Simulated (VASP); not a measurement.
# LiCd (Fd-3m) in VASP: further runs, part 2 of 3

VASP 6.6.1. Earlier steps stand in the parts before.

## (3) Single point, r2SCAN

This run uses another cell than the first one, of 19.24 Å³/atom, 1.020 times its volume.

File POSCAR:

```
LiCd
1.0
    0.0000000000      3.3762726605      3.3762726605
    3.3762726605      0.0000000000      3.3762726605
    3.3762726605      3.3762726605      0.0000000000
Li Cd
2 2
Direct
    0.2500000000      0.2500000000      0.2500000000
    0.0000000000      0.0000000000      0.0000000000
    0.7500000000      0.7500000000      0.7500000000
    0.5000000000      0.5000000000      0.5000000000
```

File INCAR.step1:

```
ALGO = Normal
EDIFF = 1E-4
ENCUT = 520
GGA = PE
ISMEAR = -1
LASPH = True
LCHARG = False
LREAL = False
LWAVE = True
NBANDS = 23
NELM = 80
PREC = Accurate
SIGMA = 0.1
```

File INCAR.step2:

```
ALGO = Normal
EDIFF = 1E-6
ENCUT = 520
ISIF = 2
ISMEAR = -1
ISTART = 1
LASPH = True
LCHARG = True
LELF = True
LMIXTAU = True
LREAL = False
LVHAR = True
LWAVE = False
METAGGA = R2SCAN
NBANDS = 23
NELM = 80
PREC = Accurate
SIGMA = 0.1
```

File KPOINTS:

```
k-points
0
Gamma
  6 6 6
```

Potentials or basis: VASP PAW PBE potentials, release 64 (Li_sv, Cd).

Started as:

```bash
$ cat potpaw_PBE.64/Li_sv/POTCAR potpaw_PBE.64/Cd/POTCAR > POTCAR
$ cp INCAR.step1 INCAR
$ mpirun -np 1 vasp_std > vasp.out
$ cp INCAR.step2 INCAR
$ mpirun -np 1 vasp_std > vasp.out
```

OUTCAR:

```text
EDIFF = 1E-6
   ENCUT = 520
   ISIF = 2
   ISMEAR = -1
   ISTART = 1
   LASPH = True
   LREAL = False
   METAGGA = R2SCAN
   NELM = 80
   PREC = Accurate

 ion  position               nearest neighbor table
   1  0.250  0.250  0.250-   4 2.92   4 2.92   4 2.92   4 2.92
   2  0.000  0.000  0.000-   3 2.92   3 2.92   3 2.92   3 2.92
   3  0.750  0.750  0.750-   4 2.92   4 2.92   4 2.92   2 2.92   4 2.92   2 2.92   2 2.92   2 2.92

   4  0.500  0.500  0.500-   1 2.92   1 2.92   1 2.92   1 2.92   3 2.92   3 2.92   3 2.92   3 2.92

  LATTYP: Found a face centered cubic cell.
 ALAT       =     6.7525453210

  Lattice vectors:

 A1 = (   0.0000000000,   3.3762726605,   3.3762726605)
 A2 = (   3.3762726605,   0.0000000000,   3.3762726605)
 A3 = (   3.3762726605,   3.3762726605,   0.0000000000)

Analysis of symmetry for initial positions (statically):
=====================================================================
 Subroutine PRICEL returns:
 Original cell was already a primitive cell.

 Routine SETGRP: Setting up the symmetry group for a
 face centered cubic supercell.

 Subroutine GETGRP returns: Found 48 space group operations
 (whereof 24 operations were pure point group operations)
 out of a pool of 48 trial point group operations.

The static configuration has the point symmetry T_d .
 The point group associated with its full space group is O_h .

Analysis of symmetry for dynamics (positions and initial velocities):
=====================================================================
 Subroutine PRICEL returns:
 Original cell was already a primitive cell.

 Routine SETGRP: Setting up the symmetry group for a
 face centered cubic supercell.

 Subroutine GETGRP returns: Found 48 space group operations
 (whereof 24 operations were pure point group operations)
 out of a pool of 48 trial point group operations.

The dynamic configuration has the point symmetry T_d .
 The point group associated with its full space group is O_h .

 Subroutine INISYM returns: Found 48 space group operations
 (whereof 24 operations are pure point group operations),
 and found     1 'primitive' translations

----------------------------------------------------------------------------------------

                                     Primitive cell

  volume of cell :      76.9737

  direct lattice vectors                    reciprocal lattice vectors
     0.000000000  3.376272661  3.376272661    -0.148092305  0.148092305  0.148092305
     3.376272661  0.000000000  3.376272661     0.148092305 -0.148092305  0.148092305
     3.376272661  3.376272661  0.000000000     0.148092305  0.148092305 -0.148092305

  length of vectors
     4.774770587  4.774770587  4.774770587     0.256503396  0.256503396  0.256503396

  position of ions in fractional coordinates (direct lattice)
     0.250000000  0.250000000  0.250000000
     0.000000000  0.000000000  0.000000000
     0.750000000  0.750000000  0.750000000
     0.500000000  0.500000000  0.500000000

  ion indices of the primitive-cell ions
   primitive index   ion index
                 1           1
                 2           2
                 3           3
                 4           4

----------------------------------------------------------------------------------------

 KPOINTS: k-points

Automatic generation of k-mesh.
 Grid dimensions read from file:
 generate k-points for:    6    6    6

 Generating k-lattice:

  Cartesian coordinates                     Fractional coordinates (reciprocal lattice)
    -0.024682051  0.024682051  0.024682051     0.166666667  0.000000000  0.000000000
     0.024682051 -0.024682051  0.024682051     0.000000000  0.166666667  0.000000000
     0.024682051  0.024682051 -0.024682051     0.000000000  0.000000000  0.166666667

  Length of vectors
     0.042750566  0.042750566  0.042750566

  Shift w.r.t. Gamma in fractional coordinates (k-lattice)
     0.000000000  0.000000000  0.000000000

 Subroutine IBZKPT returns following result:
 ===========================================

 Found     16 irreducible k-points:

 Following reciprocal coordinates:
            Coordinates               Weight
  0.000000  0.000000  0.000000      1.000000
  0.166667  0.000000  0.000000      8.000000
  0.333333  0.000000  0.000000      8.000000
  0.500000  0.000000  0.000000      4.000000
  0.166667  0.166667  0.000000      6.000000
  0.333333  0.166667  0.000000     24.000000
[... 8 lines left out ...]
 -0.333333  0.333333  0.166667     24.000000
 -0.333333  0.500000  0.166667     12.000000
   k-points           NKPTS =     16   k-points in BZ     NKDIM =     16   number of bands    NBANDS=     23
   number of dos      NEDOS =    301   number of ions     NIONS =      4
   total plane-waves  NPLWV =  46656
   dimension x,y,z NGX =    36 NGY =   36 NGZ =   36
   dimension x,y,z NGXF=    72 NGYF=   72 NGZF=   72
   ions per type =               2   2
   NGX,Y,Z   is equivalent  to a cutoff of  12.53, 12.53, 12.53 a.u.
   NGXF,Y,Z  is equivalent  to a cutoff of  25.07, 25.07, 25.07 a.u.
 SYSTEM =  unknown system
   PREC   = accura    normal or accurate (medium, high low for compatibility)
   ISTART =      1    job   : 0-new  1-cont  2-samecut
   ICHARG =      0    charge: 1-file 2-atom 10-const
   ISPIN  =      1    spin polarized calculation?
   LNONCOLLINEAR =      F non collinear calculations
   LSORBIT =      F    spin-orbit coupling
   LASPH  =      T    aspherical Exc in radial PAW
   ENCUT  =  520.0 eV  38.22 Ry    6.18 a.u.   8.88  8.88  8.88*2*pi/ulx,y,z
   NELM   =     80;   NELMIN=  2; NELMDL=  0     # of ELM steps
   EDIFF  = 0.1E-05   stopping-criterion for ELM
   LREAL  =      F    real-space projection
   EDIFFG = 0.1E-04   stopping-criterion for IOM
   NSW    =      0    number of steps for IOM
   IBRION =     -1    ionic relax: 0-MD 1-quasi-New 2-CG
   NFREE  =      0    steps in history (QN), initial steepest desc. (CG)
   ISIF   =      2    stress and relaxation
   ISYM   =      2    0-nonsym 1-usesym 2-fastsym
   POTIM  = 0.5000    time-step for ionic-motion
   TEBEG  =    0.0;   TEEND  =   0.0 temperature during run
   PSTRESS=    0.0 pullay stress
   NELECT =      30.0000    total number of electrons
   NUPDOWN=      -1.0000    fix difference up-down
   EMIN   =  10.00;   EMAX   =-10.00  energy-range for DOS
   EFERMI =   0.00;   METHOD = LEGACY
   ISMEAR =    -1;   SIGMA  =   0.10  broadening in eV -4-tet -1-fermi 0-gaus
   EFERMI_NEDOS =   21; number of points for ismear=-14 and -15
   IALGO  =     38    algorithm
   IMIX   =      4    mixing-type and parameters
     AMIX     =   0.40;   BMIX     =  1.00
     AMIX_MAG =   1.60;   BMIX_MAG =  1.00
  volume/ion in A,a.u.               =      19.24       129.86
  Fermi-wavevector in a.u.,A,eV,Ry     =   1.195825  2.259782 19.456306  1.429998
  Thomas-Fermi vector in A             =   2.331781
   LORBIT       =      0    0 simple, 1 ext, 2 COOP (PROOUT), +10 PAW based schemes
   METAGGA = R2SCAN    functional components
   LHFCALC =     F    Hartree Fock is set to
   AEXX    =    0.0000 exact exchange contribution
   IVDW    =     0    specifies the selected vdW correction
   LEPSILON=     F    determine dielectric tensor
   LRPA    =     F    only Hartree local field effects (RPA)
 non-spin polarized calculation
  energy-cutoff  :      520.00
  volume of cell :       76.97
 maximum number of plane-waves:      2090
   NGX = 17   NGY = 17   NGZ = 17

 number of electron      29.9999997 magnetization

 Free energy of the ion-electron system (eV)
  ---------------------------------------------------
  ext. energy  EPLUGINS =         0.00000000
  ---------------------------------------------------
  free energy    TOTEN  =       -46.06562938 eV

  energy without entropy =      -46.01343015  energy(sigma->0) =      -46.03952976

 E-fermi :   1.8652     XC(G=0): -10.1640

 val. band max:        1.8364446906   @ k =   0.5000   0.1667   0.0000
 cond. band min:       1.8657558405   @ k =  -0.1667   0.1667   0.0000
 fundamental gap:      0.0293111499
 Fermi energy:         1.8651627918

 k-point     1 :       0.0000    0.0000    0.0000
  band No.  band energies     occupation
      1     -46.3301      2.00000
      2     -46.3102      2.00000
      3      -7.4636      2.00000
      4      -7.4636      2.00000
      5      -7.4636      2.00000
      6      -7.4374      2.00000
[... 405 lines left out ...]
     22      11.9494      0.00000
     23      13.0532      0.00000

------------------------ aborting loop because EDIFF is reached ----------------------------------------

  FORCE on cell =-STRESS in cart. coord.  units (eV):
  Direction    XX          YY          ZZ          XY          YZ          ZX
  --------------------------------------------------------------------------------------
  -------------------------------------------------------------------------------------
  Total       -0.6541158     -0.6541158     -0.6541158      0.0000000      0.0000000      0.0000000
  in kB      -13.6151588    -13.6151588    -13.6151588      0.0000000      0.0000000      0.0000000
  external PRESSURE =     -13.6151588 kB  Pullay stress =       0.0000000 kB

 VOLUME and BASIS-vectors are now :
 -----------------------------------------------------------------------------
  energy-cutoff  :      520.00
  volume of cell :       76.97
      direct lattice vectors                 reciprocal lattice vectors
     0.000000000  3.376272661  3.376272661    -0.148092305  0.148092305  0.148092305
     3.376272661  0.000000000  3.376272661     0.148092305 -0.148092305  0.148092305
     3.376272661  3.376272661  0.000000000     0.148092305  0.148092305 -0.148092305

 POSITION                                       TOTAL-FORCE (eV/Angst)
 -----------------------------------------------------------------------------------
      1.68814      1.68814      1.68814         0.000000     -0.000000     -0.000000
      0.00000      0.00000      0.00000         0.000000     -0.000000     -0.000000
      5.06441      5.06441      5.06441         0.000000      0.000000      0.000000
      3.37627      3.37627      3.37627        -0.000000     -0.000000     -0.000000
 -----------------------------------------------------------------------------------
    total drift:                                0.000000      0.000000      0.000000

  FREE ENERGIE OF THE ION-ELECTRON SYSTEM (eV)
  ---------------------------------------------------
  free  energy   TOTEN  =       -46.0656293753 eV

  energy  without entropy=      -46.0134301543  energy(sigma->0) =      -46.03952976
```

Run time: 76 s. Hardware: 1 thread of Intel Xeon 6975P-C (Granite Rapids), shared host; peak memory 0.22 GiB.

Results:

```yaml
Free_energy: -46.0656 eV
Band_gap_on_the_k_mesh: none (metal or under the smearing width)
```

Caveat: the cutoff is under 1.25 times the usual one of these potentials, so pressure, stress and relaxed cells hold a basis-set (Pulay) error; the PAW data sets were made with another functional, which shifts forces and pressure a little.

[end of part 2 of 3]
